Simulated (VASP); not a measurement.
# Ta2PbSe4 in VASP: a series of runs

Aim: see how the results for Ta2PbSe4 move with the level of theory and the settings. Levels: PBE, PBE+D3(BJ). Tasks: relaxation of the atoms.

Program: VASP 6.6.1. These are calculated values, not measurements. Logs are shortened: lines on timing, memory, paths and dates and some standing lists are left out, and cuts for length are marked.

## 1. The cell of the first run

The cell holds a slab with vacuum, 7 atoms: a = 3.440 Å, b = 3.440 Å, c = 27.903 Å, α = 90.00°, β = 90.00°, γ = 120.00°.

## 2. Relaxation of the atoms, PBE (the (0 0 1) slab of TaPbSe2, cut from the database cell, not relaxed)

INCAR

```
PREC = Accurate
ENCUT = 520
EDIFF = 1E-6
ISMEAR = 0
SIGMA = 0.05
LREAL = False
LASPH = True
NELM = 100
ALGO = Fast
ISIF = 2
LWAVE = False
LCHARG = False
LDIPOL = True
IDIPOL = 3
DIPOL = 0.5 0.5 0.500
GGA = PE
IBRION = 2
NSW = 40
EDIFFG = -0.02
```

KPOINTS

```
regular mesh
0
Gamma
  9 9 1
```

POSCAR

```
Ta2PbSe4
1.0
    3.4400011306      0.0000000000      0.0000000000
   -1.7200005653      2.9791283681      0.0000000000
    0.0000000000      0.0000000000     27.9030000000
Se Ta Pb
4 2 1
Selective dynamics
Direct
    0.6666666667      0.3333333334      0.2687883023  F F F
    0.6666666667      0.3333333334      0.3961222808  F F F
    0.6666666667      0.3333333334      0.6038777192  T T T
    0.6666666667      0.3333333334      0.7312116977  T T T
    0.0000000000      0.0000000000      0.3324552915  F F F
    0.0000000000      0.0000000000      0.6675447085  T T T
    0.6666666667      0.3333333334      0.5000000000  T T T
```

Potentials or basis: VASP PAW PBE potentials, release 64 (Se, Ta_pv, Pb_d).

On the command line:

```console
cat potpaw_PBE.64/Se/POTCAR potpaw_PBE.64/Ta_pv/POTCAR potpaw_PBE.64/Pb_d/POTCAR > POTCAR
mpirun -np 1 vasp_std > vasp.out
```

OUTCAR:

```text
PREC = Accurate
   ENCUT = 520
   EDIFF = 1E-6
   ISMEAR = 0
   LREAL = False
   LASPH = True
   NELM = 100
   ISIF = 2
   GGA = PE
   IBRION = 2
   NSW = 40
   EDIFFG = -0.02

 ion  position               nearest neighbor table
   1  0.667  0.333  0.269-   5 2.66   5 2.66   5 2.66
   2  0.667  0.333  0.396-   5 2.66   5 2.66   5 2.66   7 2.90
   3  0.667  0.333  0.604-   6 2.66   6 2.66   6 2.66   7 2.90
   4  0.667  0.333  0.731-   6 2.66   6 2.66   6 2.66
   5  0.000  0.000  0.332-   1 2.66   1 2.66   1 2.66   2 2.66   2 2.66   2 2.66
   6  0.000  0.000  0.668-   4 2.66   4 2.66   4 2.66   3 2.66   3 2.66   3 2.66
   7  0.667  0.333  0.500-   2 2.90   3 2.90

  LATTYP: Found a hexagonal cell.
 ALAT       =     3.4400011306
 C/A-ratio  =     8.1113345434

  Lattice vectors:

 A1 = (   3.4400011306,   0.0000000000,   0.0000000000)
 A2 = (  -1.7200005653,   2.9791283681,   0.0000000000)
 A3 = (   0.0000000000,   0.0000000000,  27.9030000000)

Analysis of symmetry for initial positions (statically):
=====================================================================
 Subroutine PRICEL returns:
 Original cell was already a primitive cell.

 Routine SETGRP: Setting up the symmetry group for a
 hexagonal supercell.

 Subroutine GETGRP returns: Found 12 space group operations
 (whereof 12 operations were pure point group operations)
 out of a pool of 24 trial point group operations.

The static configuration has the point symmetry D_3h.

Analysis of symmetry for dynamics (positions and initial velocities):
=====================================================================
 Subroutine PRICEL returns:
 Original cell was already a primitive cell.

 Routine SETGRP: Setting up the symmetry group for a
 hexagonal supercell.

 Subroutine GETGRP returns: Found 12 space group operations
 (whereof 12 operations were pure point group operations)
 out of a pool of 24 trial point group operations.

The dynamic configuration has the point symmetry D_3h.

Analysis of constrained symmetry for selective dynamics:
=====================================================================
 Subroutine PRICEL returns:
 Original cell was already a primitive cell.

 Routine SETGRP: Setting up the symmetry group for a
 hexagonal supercell.

 Subroutine GETGRP returns: Found  6 space group operations
 (whereof  6 operations were pure point group operations)
 out of a pool of 24 trial point group operations.

The constrained configuration has the point symmetry C_3v.

 Subroutine INISYM returns: Found  6 space group operations
 (whereof  6 operations are pure point group operations),
 and found     1 'primitive' translations

----------------------------------------------------------------------------------------

                                     Primitive cell

  volume of cell :     285.9557

  direct lattice vectors                    reciprocal lattice vectors
     3.440001131  0.000000000  0.000000000     0.290697579  0.167834325  0.000000000
    -1.720000565  2.979128368  0.000000000     0.000000000  0.335668651  0.000000000
     0.000000000  0.000000000 27.903000000     0.000000000  0.000000000  0.035838440

  length of vectors
     3.440001131  3.440001131 27.903000000     0.335668651  0.335668651  0.035838440

  position of ions in fractional coordinates (direct lattice)
     0.666666667  0.333333333  0.268788302
     0.666666667  0.333333333  0.396122281
     0.666666667  0.333333333  0.603877719
     0.666666667  0.333333333  0.731211698
     0.000000000  0.000000000  0.332455291
     0.000000000  0.000000000  0.667544709
     0.666666667  0.333333333  0.500000000

  ion indices of the primitive-cell ions
   primitive index   ion index
                 1           1
                 2           2
                 3           3
                 4           4
                 5           5
                 6           6
                 7           7

----------------------------------------------------------------------------------------

 KPOINTS: regular mesh

Automatic generation of k-mesh.
 Grid dimensions read from file:
 generate k-points for:    9    9    1

 Generating k-lattice:

  Cartesian coordinates                     Fractional coordinates (reciprocal lattice)
     0.032299731  0.018648258  0.000000000     0.111111111  0.000000000  0.000000000
     0.000000000  0.037296517  0.000000000     0.000000000  0.111111111  0.000000000
     0.000000000  0.000000000  0.035838440     0.000000000  0.000000000  1.000000000

  Length of vectors
     0.037296517  0.037296517  0.035838440

  Shift w.r.t. Gamma in fractional coordinates (k-lattice)
     0.000000000  0.000000000  0.000000000

 Subroutine IBZKPT returns following result:
 ===========================================

 Found     12 irreducible k-points:

 Following reciprocal coordinates:
            Coordinates               Weight
  0.000000  0.000000  0.000000      1.000000
  0.111111  0.000000  0.000000      6.000000
  0.222222  0.000000  0.000000      6.000000
  0.333333  0.000000  0.000000      6.000000
  0.444444  0.000000  0.000000      6.000000
  0.111111  0.111111  0.000000      6.000000
  0.222222  0.111111  0.000000     12.000000
  0.333333  0.111111  0.000000     12.000000
  0.444444  0.111111  0.000000      6.000000
  0.222222  0.222222  0.000000      6.000000
  0.333333  0.222222  0.000000     12.000000
  0.333333  0.333333  0.000000      2.000000
   k-points           NKPTS =     12   k-points in BZ     NKDIM =     12   number of bands    NBANDS=     36
   number of dos      NEDOS =    301   number of ions     NIONS =      7
   total plane-waves  NPLWV = 164640
   dimension x,y,z NGX =    28 NGY =   28 NGZ =  210
   dimension x,y,z NGXF=    56 NGYF=   56 NGZF=  420
   ions per type =               4   2   1
   NGX,Y,Z   is equivalent  to a cutoff of  13.53, 13.53, 12.51 a.u.
   NGXF,Y,Z  is equivalent  to a cutoff of  27.06, 27.06, 25.02 a.u.
 SYSTEM =  unknown system
   PREC   = accura    normal or accurate (medium, high low for compatibility)
   ISTART =      0    job   : 0-new  1-cont  2-samecut
   ICHARG =      2    charge: 1-file 2-atom 10-const
   ISPIN  =      1    spin polarized calculation?
   LNONCOLLINEAR =      F non collinear calculations
   LSORBIT =      F    spin-orbit coupling
   LASPH  =      T    aspherical Exc in radial PAW
   ENCUT  =  520.0 eV  38.22 Ry    6.18 a.u.   6.40  6.40 51.88*2*pi/ulx,y,z
   NELM   =    100;   NELMIN=  2; NELMDL= -5     # of ELM steps
   EDIFF  = 0.1E-05   stopping-criterion for ELM
   LREAL  =      F    real-space projection
   EDIFFG = -.2E-01   stopping-criterion for IOM
   NSW    =     40    number of steps for IOM
   IBRION =      2    ionic relax: 0-MD 1-quasi-New 2-CG
   NFREE  =      1    steps in history (QN), initial steepest desc. (CG)
   ISIF   =      2    stress and relaxation
   ISYM   =      2    0-nonsym 1-usesym 2-fastsym
   POTIM  = 0.5000    time-step for ionic-motion
   TEBEG  =    0.0;   TEEND  =   0.0 temperature during run
   PSTRESS=    0.0 pullay stress
   NELECT =      60.0000    total number of electrons
   NUPDOWN=      -1.0000    fix difference up-down
   EMIN   =  10.00;   EMAX   =-10.00  energy-range for DOS
   EFERMI =   0.00;   METHOD = LEGACY
   ISMEAR =     0;   SIGMA  =   0.05  broadening in eV -4-tet -1-fermi 0-gaus
   EFERMI_NEDOS =   21; number of points for ismear=-14 and -15
   IALGO  =     68    algorithm
   IMIX   =      4    mixing-type and parameters
     AMIX     =   0.40;   BMIX     =  1.00
     AMIX_MAG =   1.60;   BMIX_MAG =  1.00
  volume/ion in A,a.u.               =      40.85       275.67
  Fermi-wavevector in a.u.,A,eV,Ry     =   0.972805  1.838334 12.875861  0.946349
  Thomas-Fermi vector in A             =   2.103133
   LORBIT       =      0    0 simple, 1 ext, 2 COOP (PROOUT), +10 PAW based schemes
   GGA     = PE    functional components
   LHFCALC =     F    Hartree Fock is set to
   AEXX    =    0.0000 exact exchange contribution
   IVDW    =     0    specifies the selected vdW correction
   LEPSILON=     F    determine dielectric tensor
   LRPA    =     F    only Hartree local field effects (RPA)
 conjugate gradient relaxation of ions
 non-spin polarized calculation
 RMM-DIIS sequential band-by-band and
 Gauss-broadening in eV      SIGMA  =   0.05
  energy-cutoff  :      520.00
  volume of cell :      285.96
 maximum number of plane-waves:      7747
 NGX is ok and might be reduce to    28
   NGX = 13   NGY = 13   NGZ =103

--------------------------------------- Ionic step        1  -------------------------------------------

 number of electron      60.0000009 magnetization

 Free energy of the ion-electron system (eV)
  ---------------------------------------------------
  ext. energy  EPLUGINS =         0.00000000
  ---------------------------------------------------
  free energy    TOTEN  =       -45.93431907 eV

  energy without entropy =      -45.93014512  energy(sigma->0) =      -45.93223209

------------------------ aborting loop because EDIFF is reached ----------------------------------------

  FORCE on cell =-STRESS in cart. coord.  units (eV):
  Direction    XX          YY          ZZ          XY          YZ          ZX
  --------------------------------------------------------------------------------------
  -------------------------------------------------------------------------------------
  Total       -0.8299023     -0.8299023     -5.2882620      0.0000000      0.0000000      0.0000000
  in kB       -4.6498490     -4.6498490    -29.6295357      0.0000000      0.0000000      0.0000000
  external PRESSURE =     -12.9764112 kB  Pullay stress =       0.0000000 kB
[... 104 lines left out ...]
  FREE ENERGIE OF THE ION-ELECTRON SYSTEM (eV)
  ---------------------------------------------------
  free  energy   TOTEN  =       -46.0851082642 eV

  energy  without entropy=      -46.0798034248  energy(sigma->0) =      -46.08245584

 vacuum level on the upper side and lower side of the slab       (xc-potential included)        -0.040         0.025

 dipolmoment           0.000000      0.000000      0.002055 electrons x Angstroem

[... ionic steps 4 to 14 ...]

--------------------------------------- Ionic step       15  -------------------------------------------

 number of electron      60.0000005 magnetization

------------------------ aborting loop because EDIFF is reached ----------------------------------------

  FORCE on cell =-STRESS in cart. coord.  units (eV):
  Direction    XX          YY          ZZ          XY          YZ          ZX
  --------------------------------------------------------------------------------------
  -------------------------------------------------------------------------------------
  Total        0.5853341      0.5853341     -4.0645672      0.0000000      0.0000000      0.0000000
  in kB        3.2795611      3.2795611    -22.7733117      0.0000000      0.0000000      0.0000000
  external PRESSURE =      -5.4047298 kB  Pullay stress =       0.0000000 kB
[... 67 lines left out ...]
  energy  without entropy=      -46.1202514943  energy(sigma->0) =      -46.12303631

--------------------------------------- Ionic step       17  -------------------------------------------

 number of electron      60.0000004 magnetization

 dipolmoment           0.000000      0.000000     -0.002674 electrons x Angstroem

 Free energy of the ion-electron system (eV)
  ---------------------------------------------------
  ext. energy  EPLUGINS =         0.00000000
  ---------------------------------------------------
  free energy    TOTEN  =       -46.12585251 eV

  energy without entropy =      -46.12031838  energy(sigma->0) =      -46.12308544

 E-fermi :   0.4055     XC(G=0):  -6.2665

 val. band max:        0.3614974532   @ k =   0.2222   0.2222   0.0000
 cond. band min:       0.4065329574   @ k =   0.4444   0.1111   0.0000
 fundamental gap:      0.0450355043
 Fermi energy:         0.4055057299

 k-point     1 :       0.0000    0.0000    0.0000
  band No.  band energies     occupation
      1     -34.2157      2.00000
      2     -34.1794      2.00000
      3     -34.1794      2.00000
      4     -34.1627      2.00000
      5     -34.0926      2.00000
      6     -34.0926      2.00000
[... 457 lines left out ...]
     35       2.9921      0.00000
     36       3.4471      0.00000

------------------------ aborting loop because EDIFF is reached ----------------------------------------

 vacuum level on the upper side and lower side of the slab       (xc-potential included)        -0.135        -0.083

  FORCE on cell =-STRESS in cart. coord.  units (eV):
  Direction    XX          YY          ZZ          XY          YZ          ZX
  --------------------------------------------------------------------------------------
  -------------------------------------------------------------------------------------
  Total        0.5520394      0.5520394     -4.1454173      0.0000000      0.0000000     -0.0000000
  in kB        3.0930145      3.0930145    -23.2263054      0.0000000      0.0000000     -0.0000000
  external PRESSURE =      -5.6800921 kB  Pullay stress =       0.0000000 kB

 VOLUME and BASIS-vectors are now :
 -----------------------------------------------------------------------------
  energy-cutoff  :      520.00
  volume of cell :      285.96
      direct lattice vectors                 reciprocal lattice vectors
     3.440001131  0.000000000  0.000000000     0.290697579  0.167834325  0.000000000
    -1.720000565  2.979128368  0.000000000     0.000000000  0.335668651  0.000000000
     0.000000000  0.000000000 27.903000000     0.000000000  0.000000000  0.035838440
[... 13 lines left out ...]
  FREE ENERGIE OF THE ION-ELECTRON SYSTEM (eV)
  ---------------------------------------------------
  free  energy   TOTEN  =       -46.1258525091 eV

  energy  without entropy=      -46.1203183765  energy(sigma->0) =      -46.12308544

 reached required accuracy - stopping structural energy minimisation

 vacuum level on the upper side and lower side of the slab         5.711         5.764
```

Run time: 17 min. Hardware: 1 thread of Intel Xeon 6975P-C (Granite Rapids), shared host; peak memory 0.53 GiB.

What came out:

* Free energy: -46.1259 eV
* Energy gained by relaxing: 27.4 meV/atom
* Ionic steps: 17
* Band gap on the k mesh: none (metal or under the smearing width)

The path:
```tsv
step	energy change (eV)	largest force (eV/Å)	pressure (GPa)
1	0.0000	1.6625	-1.30
2	-0.1343	1.5997	-0.50
3	-0.1508	1.5726	-0.06
4	-0.1548	1.5366	0.01
5	-0.1550	1.5447	0.00
6	-0.1579	1.5190	-0.02
7	-0.1645	1.4535	-0.06
8	-0.1700	1.3497	-0.11
9	-0.1753	1.3326	-0.17
10	-0.1857	1.2852	-0.32
11	-0.1870	1.2052	-0.57
12	-0.1893	1.2367	-0.47
13	-0.1914	1.2334	-0.53
14	-0.1915	1.2332	-0.54
15	-0.1915	1.2339	-0.54
16	-0.1915	1.2333	-0.55
17	-0.1915	1.2320	-0.57
```

Final structure:
```
Se Ta Pb
1.0
     3.44000    0.00000    0.00000
    -1.72000    2.97913    0.00000
     0.00000    0.00000   27.90300
Se Ta Pb
4 2 1
Cartesian
  1.7200 0.9930 7.5000
  1.7200 0.9930 11.0530
  1.7200 0.9930 17.1916
  1.7200 0.9930 20.5573
  0.0000 0.0000 9.2765
  0.0000 0.0000 18.8707
  1.7200 0.9930 14.1044
```

Levels at points of the mesh, in eV from the Fermi level:
```
           k point  band 26  band 27  band 28  band 29  band 30  band 31  band 32  band 33  band 34  band 35
(0.00, 0.00, 0.00)    -0.91    -0.58    -0.58    -0.16     0.50     1.81     2.83     2.83     3.01     3.01
```

Caveat: without dispersion, layers of such crystals drift apart on relaxing, which shifts levels and gaps; volumes and pressures include the vacuum.

(Part 1 of 2 ends here.)
